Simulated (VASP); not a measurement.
Write the native input for VASP 6.6.1 that does the following.

```yaml
Task: single point
Functional: PBE
Potentials_or_basis: VASP PAW PBE potentials, release 64 (La, Ni, P)
Cutoff: 520 eV
k_mesh: 9 × 9 × 9
Occupations: fermi-dirac, width 0.05 eV
Spin: collinear spin, ferromagnetic start
Starting_moments: "[0.0, 1.0, 1.0, 0.0, 0.0] μB"
Further_INCAR_settings: ALGO = Normal; EDIFF = 1e-07; NBANDS = 32
```

The structure of LaNi2P2 lies in POSCAR:

```
LaNi2P2
1.0
   -2.0035000000      2.0035000000      4.8160000000
    2.0035000000     -2.0035000000      4.8160000000
    2.0035000000      2.0035000000     -4.8160000000
La Ni P
1 2 2
Direct
    0.0016070000      0.0043420000      0.0087050000
    0.2514490000      0.7373120000      0.4954850000
    0.7488030000      0.2403530000      0.4918480000
    0.6228470000      0.6070760000     -0.0131780000
    0.3869830000      0.3862740000      0.0189340000
```

The cell isn't the ideal one: atoms moved at random, drawn with an rms of 0.05 Å.

The input as run:

INCAR

```
PREC = Accurate ; ENCUT = 520
EDIFF = 1E-7 ; ISMEAR = -1
SIGMA = 0.05 ; LREAL = F
LASPH = T ; NELM = 120
ALGO = Normal ; ISIF = 2
LWAVE = F ; LCHARG = T
ISPIN = 2 ; MAGMOM = 0 1 1 0 0
LORBIT = 11 ; LMAXMIX = 6
GGA = PE ; LELF = T
LVHAR = T ; NBANDS = 32
```

KPOINTS

```
Automatic mesh
0
Gamma
  9 9 9
```

Potentials or basis: VASP PAW PBE potentials, release 64 (La, Ni, P).

Command:

```sh
$ cat potpaw_PBE.64/La/POTCAR potpaw_PBE.64/Ni/POTCAR potpaw_PBE.64/P/POTCAR > POTCAR
$ mpirun -np 1 vasp_std > vasp.out
```

It gave:

```
Pressure                                              : -0.6 GPa
Largest force                                         : 0.957 eV/Å
Band gap on the k mesh                                : none (metal or under the smearing width)
Net moment                                            : 0.00 μB per cell
Valence electrons inside the program's atomic spheres : La 8.67; Ni 9.38; P 2.45
```

Run time: 62 min on 1 thread of Intel(R) Xeon(R) Platinum 8488C (Sapphire Rapids), with other jobs on the host, peak memory 1.4 GiB.
